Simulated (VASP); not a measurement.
# CdSe: X-ray absorption with a core hole

Wanted: the near-edge structure of CdSe. The cell has space group F-43m, a computed entry that need not be the common form of this compound. The start is a computed cell from the Materials Project.

Program: VASP 6.6.1. Level of theory: PBE; plane waves and PAW (Cd, Cd, Se), in the first sound run; inputs show where later runs differ. Results are calculated unless marked as measured.

### Step 1. The structure

The cell holds 54 atoms: 27 Cd and 27 Se. Cell: a = 13.026 Å, b = 13.026 Å, c = 13.026 Å, α = 60.0°, β = 60.0°, γ = 60.0°. It derives from CdSe, repeated 3×3×3. Nearest the centre at fractional (0.000, 0.000, 0.000): Cd1 at 0.00 Å, Se28 at 2.66 Å, Se46 at 2.66 Å, Se30 at 2.66 Å, Se34 at 2.66 Å, Cd20 at 4.34 Å, Cd4 at 4.34 Å, Cd2 at 4.34 Å.

### Step 2. Supercell without a hole

The cell without a hole gives, with ICORELEVEL = 1, the Kohn-Sham core levels of the initial state. It is a supercell, which puts a hole 13.0 Å from its nearest image.

Contents of INCAR:

```
SYSTEM = CdSe
PREC = Accurate
ENCUT = 400
EDIFF = 1E-06
NELM = 100
ISMEAR = 0
SIGMA = 0.05
LREAL = Auto
ALGO = Normal
GGA = PE
LWAVE = .FALSE.
LCHARG = .FALSE.
NCORE = 8
ICORELEVEL = 1
```

Contents of POSCAR:

```
CdSe
1.0
    0.0000000000      9.2108135958      9.2108135958
    9.2108135958      0.0000000000      9.2108135958
    9.2108135958      9.2108135958      0.0000000000
Cd Cd Se
1 26 27
Direct
    0.0000000000      0.0000000000      0.0000000000
    0.0000000000      0.0000000000      0.3333333333
    0.0000000000      0.0000000000      0.6666666667
    0.0000000000      0.3333333333      0.0000000000
    0.0000000000      0.3333333333      0.3333333333
    0.0000000000      0.3333333333      0.6666666667
    0.0000000000      0.6666666667      0.0000000000
    0.0000000000      0.6666666667      0.3333333333
    0.0000000000      0.6666666667      0.6666666667
    0.3333333333      0.0000000000      0.0000000000
    0.3333333333      0.0000000000      0.3333333333
    0.3333333333      0.0000000000      0.6666666667
    0.3333333333      0.3333333333      0.0000000000
    0.3333333333      0.3333333333      0.3333333333
    0.3333333333      0.3333333333      0.6666666667
    0.3333333333      0.6666666667      0.0000000000
    0.3333333333      0.6666666667      0.3333333333
    0.3333333333      0.6666666667      0.6666666667
    0.6666666667      0.0000000000      0.0000000000
    0.6666666667      0.0000000000      0.3333333333
    0.6666666667      0.0000000000      0.6666666667
    0.6666666667      0.3333333333      0.0000000000
    0.6666666667      0.3333333333      0.3333333333
    0.6666666667      0.3333333333      0.6666666667
    0.6666666667      0.6666666667      0.0000000000
    0.6666666667      0.6666666667      0.3333333333
    0.6666666667      0.6666666667      0.6666666667
    0.0833333333      0.0833333333      0.0833333333
    0.0833333333      0.0833333333      0.4166666667
    0.0833333333      0.0833333333      0.7500000000
    0.0833333333      0.4166666667      0.0833333333
    0.0833333333      0.4166666667      0.4166666667
    0.0833333333      0.4166666667      0.7500000000
    0.0833333333      0.7500000000      0.0833333333
    0.0833333333      0.7500000000      0.4166666667
    0.0833333333      0.7500000000      0.7500000000
    0.4166666667      0.0833333333      0.0833333333
    0.4166666667      0.0833333333      0.4166666667
    0.4166666667      0.0833333333      0.7500000000
    0.4166666667      0.4166666667      0.0833333333
    0.4166666667      0.4166666667      0.4166666667
    0.4166666667      0.4166666667      0.7500000000
    0.4166666667      0.7500000000      0.0833333333
    0.4166666667      0.7500000000      0.4166666667
    0.4166666667      0.7500000000      0.7500000000
    0.7500000000      0.0833333333      0.0833333333
    0.7500000000      0.0833333333      0.4166666667
    0.7500000000      0.0833333333      0.7500000000
    0.7500000000      0.4166666667      0.0833333333
    0.7500000000      0.4166666667      0.4166666667
    0.7500000000      0.4166666667      0.7500000000
    0.7500000000      0.7500000000      0.0833333333
    0.7500000000      0.7500000000      0.4166666667
    0.7500000000      0.7500000000      0.7500000000
```

Contents of KPOINTS:

```
Automatic mesh
0
Gamma
2 2 2
0 0 0
```

Potentials, in the order of the species: Cd, Cd and Se (PBE family, release 64).

Command:

```
$ mpirun -np 8 vasp_std
```

Then come: L2,3 edge, Wyckoff site Cd a, full hole, excited electron kept; L2,3 edge, Wyckoff site Cd a, full hole; L2,3 edge, one more run, job XAS; summary. Settings of the main run: absorbing element Cd, edge L2,3, wyckoff a, hole full hole, excited electron kept, PAW datasets (Cd, Cd, Se), PAW release PBE 64, 2×2×2 k-mesh, ENCUT 400 eV, ISMEAR 0, SIGMA 0.05 eV.

Q: Predict the L2,3 edge of Cd a, full hole, excited electron kept; and L2,3 edge of Cd a, full hole.

The Cd L2,3 edge, for light polarised along x, reaches a tenth of its top at 3534.3 eV on the program's axis. That mark passes over any weaker pre-edge, and only dipole transitions enter. The electron from the core stays in the cell and fills some of the lowest empty states. Whether the program still counts those as final states wasn't checked, so features at and just under the onset are in doubt. In the charged run (full hole) weight just under or at the onset may be a state bound to the hole or the highest filled band counted as a final state; this wasn't checked, so onset and share of that run are in doubt.

| Item | Value |
| --- | --- |
| L2,3 edge of Cd a, full hole, excited electron kept | xx reaches a tenth of its top at 3534.3 eV on the program's axis; share within the next 5 eV of the next 20 eV: 13 % |
| L2,3 edge of Cd a, full hole | xx reaches a tenth of its top at 3534.1 eV on the program's axis; share within the next 5 eV of the next 20 eV: 12 % |

Share of the first 20 eV of absorption that lies within 5 eV of the onset: 12 % with full hole and 13 % with full hole, excited electron kept. One site of the element was run (Wyckoff letter a). With 54 atoms and a 2×2×2 mesh the peak shapes still carry the imprint of the mesh. The fall at the high end is where NBANDS ends. The method knows neither the spin-orbit splitting of the core shell nor multiplets, so the measured edge has more structure; for so heavy an atom the two spin-orbit partners are separate edges, far apart. The other core electrons stay frozen, so neither the program's energy axis nor the change of TOTEN is an excitation energy; spectra are aligned at the onset when set beside measurement. Not tabulated here, as repeats of values shown or as unfit to read for their mesh, reference level or band range: gaps (L2,3 edge, supercell without a hole); core levels (L2,3 edge, L2,3 edge with a fault); pressures of a box with vacuum or a charge (L2,3 edge). The run with cell far too small for the hole isn't used: the holes of neighbouring cells overlap, and the excited electron stays in the cell.

Wall times in the study that this comes from, which may hold more runs than are used here (VASP, PBE, CdSe, cutoff 400 eV), all on 8 MPI ranks of AMD EPYC 7R43 (Zen 3), shared host:

| run | atoms | k-mesh | runs | wall time |
| --- | --- | --- | --- | --- |
| SCF | 54 | 2×2×2 | 1 | 5.5 min |
| SCF and core-level spectrum, with a core hole | 54 | 2×2×2 | 2 | 40 min each |
| SCF and core-level spectrum, with a core hole (altered settings) | 2 | 6×6×6 | 1 | 6.4 s |

[Lines on the potential files, build, host, timing and source positions are cut from VASP's logs without a mark.]

[Logs are printed without paths, hosts, clocks, repeated set-up lines and the standing remarks that a program may print on its own settings, such as how far it seeks lower states.]

[Hosts, paths, dates, database ids (printed as entryN), source tags and the programs' standing remarks are cut or masked in the printed files.]
